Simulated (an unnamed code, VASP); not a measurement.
# Cross-check of Cs12CaCe5Cl36 (Ca_Ce) between VASP and the unnamed code

Aim: how closely do two programs agree when they are given the same cell, functional and k mesh? The cell is taken from a series of runs on this material, whose earlier steps may have relaxed, scaled, displaced or heated it; both programs get it as it stands.

Main program and level: unnamed code; plane waves, with VASP 6.6.1 beside it; PBE0.

### 1. The starting structure

The cell holds 54 atoms: 12 Cs, 5 Ce, 36 Cl and 1 Ca. Cell: a = 12.867 Å, b = 12.867 Å, c = 12.031 Å, α = 90.0°, β = 90.0°, γ = 120.0°. It derives from Cs2CeCl6 (Cs2CeCl6 (P-3m1)). Nearest the centre at fractional (0.333, 0.667, 0.500): Ca54 at 0.00 Å, Cl49 at 2.71 Å, Cl45 at 2.71 Å, Cl24 at 2.71 Å, Cl52 at 2.71 Å, Cl19 at 2.71 Å, Cl22 at 2.71 Å, Cs7 at 4.26 Å. The cell carries charge −2.

As a file:

```xyz
54
Lattice="11.1430 6.4334 0.0000 -11.1430 6.4334 0.0000 0.0000 0.0000 12.0314" Properties=species:S:1:pos:R:3 pbc="T T T"
Cs   -7.3791    4.3126    1.7181
Cs   -0.0517    4.3094    1.7202
Cs   -3.7139   10.6680    1.7164
Cs   -3.7090    2.4175    4.5666
Cs   -7.1889    8.4403    4.5655
Cs   -0.2416    8.4425    4.5635
Cs   -7.1864    4.4281    7.4623
Cs   -0.2390    4.4284    7.4689
Cs   -3.7159   10.4461    7.4703
Cs   -3.7117    2.2018   10.3110
Cs   -7.3767    8.5465   10.3093
Cs   -0.0504    8.5438   10.3103
Ce   -0.0010   12.8617    0.0005
Ce   -3.7169    6.4299    0.0012
Ce    3.7151    6.4294   12.0297
Ce    0.0023   12.8647    6.0164
Ce    3.7130    6.4326    6.0141
Cl    0.0454    2.1567    4.5617
Cl   -3.7104    8.6976    4.5277
Cl    3.6851    8.5877    4.5543
Cl    1.8480   11.7464    4.5602
Cl   -1.7524    5.2994    4.5294
Cl    5.5973    5.3761    4.5618
Cl   -5.6761    5.3016    4.5298
Cl    1.8589    5.3246    4.5613
Cl    9.2497    5.3928    4.5643
Cl   -3.7182    4.2332    1.4066
Cl    3.7180    4.2486    1.4302
Cl   -0.0094   10.6800    1.4314
Cl   -1.8843    1.0903    1.4367
Cl   -5.6171    7.5249    1.4095
Cl    1.8259    7.5168    1.4320
Cl   -9.2560    7.5098    1.4381
Cl   -1.8135    7.5226    1.4076
Cl    5.6015    7.5144    1.4365
Cl    0.0013    2.1745   10.5987
Cl   -3.7172    8.6262   10.6284
Cl    3.7208    8.6098   10.6004
Cl    1.8854   11.7724   10.5999
Cl   -1.8179    5.3309   10.6252
Cl    5.5985    5.3399   10.5908
Cl   -5.6163    5.3356   10.6224
Cl    1.8256    5.3438   10.5956
Cl    9.2532    5.3439   10.5961
Cl   -3.7129    4.1714    7.5035
Cl    3.6788    4.2743    7.4693
Cl    0.0231   10.7081    7.4735
Cl    9.2659    7.4956    7.4701
Cl   -5.6721    7.5673    7.5025
Cl    1.8600    7.5437    7.4663
Cl    1.8642    1.0928    7.4689
Cl   -1.7536    7.5643    7.5046
Cl    5.6012    7.4861    7.4652
Ca   -3.7128    6.4337    6.0150
```

### 2. VASP: single point, PBE0

A single point takes one fixed geometry, so differences don't come from the geometry; what else differs is listed under the comparison.

Lines of VASP's logs that name or quote its potential files are left out.

The run reads the wave functions of an earlier VASP run, which isn't shown here.

INCAR

```
SYSTEM = Cs12CaCe5Cl36
PREC = Accurate
ENCUT = 400
EDIFF = 1E-06
NELM = 100
ISMEAR = -1
SIGMA = 0.01
LREAL = Auto
ALGO = Normal
LHFCALC = .TRUE.
AEXX = 0.25
GGA = PE
LASPH = .TRUE.
NELECT = 432
NBANDS = 253
PRECFOCK = Fast
LORBIT = 11
LWAVE = .FALSE.
LCHARG = .FALSE.
ISIF = 2
```

POSCAR

```
Cs12CaCe5Cl36
1.0
   11.1429528551      6.4333868874      0.0000000000
  -11.1429529044      6.4333868020      0.0000000000
    0.0000000000      0.0000000000     12.0313954279
Cs Ce Cl Ca
12 5 36 1
Direct
    0.0040659447      0.6662863631      0.1428015504
    0.3326069640      0.3372476373      0.1429753273
    0.6624599106      0.9957600442      0.1426619794
    0.0214599524      0.3543198706      0.3795535243
    0.3333962968      0.9785514245      0.3794645768
    0.6453074073      0.6669878121      0.3793001302
    0.0216888731      0.6666156992      0.6202376443
    0.3334544808      0.3548991582      0.6207843974
    0.6451269920      0.9786038596      0.6209023677
    0.0045701063      0.3376726226      0.8570092474
    0.3332297677      0.9952367725      0.8568631136
    0.6617622455      0.6662860440      0.8569531500
    0.9995613119      0.9996551024      0.0000415121
    0.3329435125      0.6665083305      0.0001014141
    0.6663901871      0.3329894471      0.9998606067
    0.9999392158      0.9997318559      0.5000571426
    0.6665484879      0.3333294209      0.4998685395
    0.1696582231      0.1655815916      0.3791462717
    0.5094788389      0.8424619747      0.3763274969
    0.8327899310      0.5020780147      0.3785347227
    0.9958441910      0.8300021898      0.3790285930
    0.3332339125      0.4904993636      0.3764649632
    0.6689809036      0.1666676148      0.3791615281
    0.1573386824      0.6667306545      0.3764949270
    0.4972394192      0.3304129682      0.3791137620
    0.8341778009      0.0040809012      0.3793658480
    0.1621607335      0.4958415202      0.1169148840
    0.4970357393      0.1633684439      0.1188724707
    0.8296261761      0.8304705048      0.1189708712
    0.0001815053      0.1692865123      0.1194148556
    0.3327867847      0.8368803158      0.1171497335
    0.6661336300      0.5022744696      0.1190211453
    0.1683291377      0.9989910069      0.1195280312
    0.5032792598      0.6660309566      0.1169963166
    0.8353664974      0.3326713904      0.1193995528
    0.1690613405      0.1689487242      0.8809230628
    0.5036270609      0.8372203112      0.8833877944
    0.8361050300      0.5021914171      0.8810650682
    0.9995439866      0.8303398221      0.8810180949
    0.3327470712      0.4958861616      0.8831266465
    0.6662274957      0.1637986209      0.8802641391
    0.1626694036      0.6666914913      0.8828880781
    0.4972386863      0.3334011348      0.8806648432
    0.8305259960      0.0001218435      0.8807040081
    0.1575958993      0.4908019240      0.6236601989
    0.4972688673      0.1671229872      0.6208181072
    0.8332639696      0.8311935546      0.6211643640
    0.9983310585      0.1667853902      0.6208811923
    0.3336113228      0.8426453030      0.6235780766
    0.6697529026      0.5028283350      0.6205676172
    0.1685809365      0.0012795507      0.6207813696
    0.5092052763      0.6665818005      0.6237516386
    0.8331529279      0.3304857151      0.6204747641
    0.3334271486      0.6666263507      0.4999453713
```

KPOINTS

```
Automatic mesh
0
Gamma
1 1 1
0 0 0
```

PAW data sets: Cs_sv, Ce, Cl and Ca_sv (PBE family, release 64).

Command:

```bash
> export OMP_NUM_THREADS=4
> mpirun -np 1 vasp_gam
```

Numbers of over 12 decimals in the logs are rounded to 6 here.

What it wrote:

```text
[banner, memory and clock lines left out]
running    1 mpi-ranks, on    1 nodes
[...]
Offloading initialized ...    1 GPUs detected
[...]
LDA part: xc-table for (Slater+PW92), standard interpolation
 found WAVECAR, reading the header
 POSCAR, INCAR and KPOINTS ok, starting setup
[...]
reading WAVECAR
 the WAVECAR file was read successfully
 initial charge from wavefunction
 entering main loop
       N       E                     dE             d eps       ncg     rms          rms(c)
DAV:   1    -0.278195185992E+03   -0.27820E+03   -0.90702E+00   634   0.207E+01    0.139E+01
DAV:   2    -0.275263095555E+03    0.29321E+01   -0.52790E+00   626   0.894E+00    0.358E+00
DAV:   3    -0.276060567722E+03   -0.79747E+00   -0.18008E+00   668   0.435E+00    0.396E+00
DAV:   4    -0.275778932412E+03    0.28164E+00   -0.81108E-01   692   0.524E+00    0.296E+00
[...]
DAV:  12    -0.275835690394E+03   -0.10084E-04   -0.36359E-05   580   0.182E-02    0.370E-02
DAV:  13    -0.275835691035E+03   -0.64026E-06   -0.18732E-05   599   0.206E-02    0.184E-02
DAV:  14    -0.275835690047E+03    0.98707E-06   -0.80365E-06   524   0.104E-02
   1 F= -.27583569E+03 E0= -.27583569E+03  d E =-.439764E-12
```

Parts of OUTCAR (step 2):

```text
  Total       20.1841805     20.2124667     19.3711116      0.0064704     -0.0140788     -0.0222649
  in kB       18.7471713     18.7734436     17.9919887      0.0060097     -0.0130764     -0.0206798
  external PRESSURE =      18.5042012 kB  Pullay stress =       0.0000000 kB

 POSITION                                       TOTAL-FORCE (eV/Angst)
 -----------------------------------------------------------------------------------
     -7.37909      4.31264      1.71810        -0.016729     -0.010480     -0.019740
     -0.05171      4.30943      1.72019         0.019755     -0.004778     -0.023035
     -3.71395     10.66797      1.71642        -0.001070      0.013582     -0.017354
     -3.70904      2.41754      4.56656        -0.004627     -0.041616     -0.040046
     -7.18893      8.44027      4.56549        -0.038347      0.020800     -0.040950
     -0.24158      8.44250      4.56351         0.041608      0.019469     -0.039231
     -7.18639      4.42813      7.46232        -0.040518     -0.027750      0.042988
     -0.23896      4.42845      7.46890         0.041366     -0.023972      0.036869
     -3.71592     10.44609      7.47032         0.000715      0.045662      0.034643
     -3.71175      2.20178     10.31102        -0.002417     -0.022850      0.021582
     -7.37671      8.54654     10.30926        -0.021775      0.010170      0.025899
     -0.05041      8.54385     10.31034         0.017982      0.011732      0.026274
     -0.00105     12.86173      0.00050        -0.005611      0.003392      0.006441
     -3.71690      6.42986      0.00122         0.004600     -0.000867      0.008449
[...]
-----------------------------------------------------------------------------------
    total drift:                                0.000981      0.003049      0.001824

  FREE ENERGIE OF THE ION-ELECTRON SYSTEM (eV)
  ---------------------------------------------------
  free  energy   TOTEN  =      -275.8356900475 eV

  energy  without entropy=     -275.8356900475  energy(sigma->0) =     -275.83569005

[... 3 further parts left out ...]
[key lines of the parts left out:]
E-fermi :  -0.7441
```

This run has no spin polarisation, so a moment on Ce, if there is one, isn't seen. The cell is charged against a uniform background. The k-mesh is coarse for unscreened exact exchange, which converges slowly with it.

[end of part 1 of 2]

[Lines on the potential files, build, host, timing and source positions are cut from VASP's logs without a mark.]

[Logs are printed without paths, hosts, clocks, repeated set-up lines and the standing remarks that a program may print on its own settings, such as how far it seeks lower states.]

[Hosts, paths, dates, database ids (printed as entryN), source tags and the programs' standing remarks are cut or masked in the printed files.]

[VASP runs that did not converge can be left out without a line of their own.]
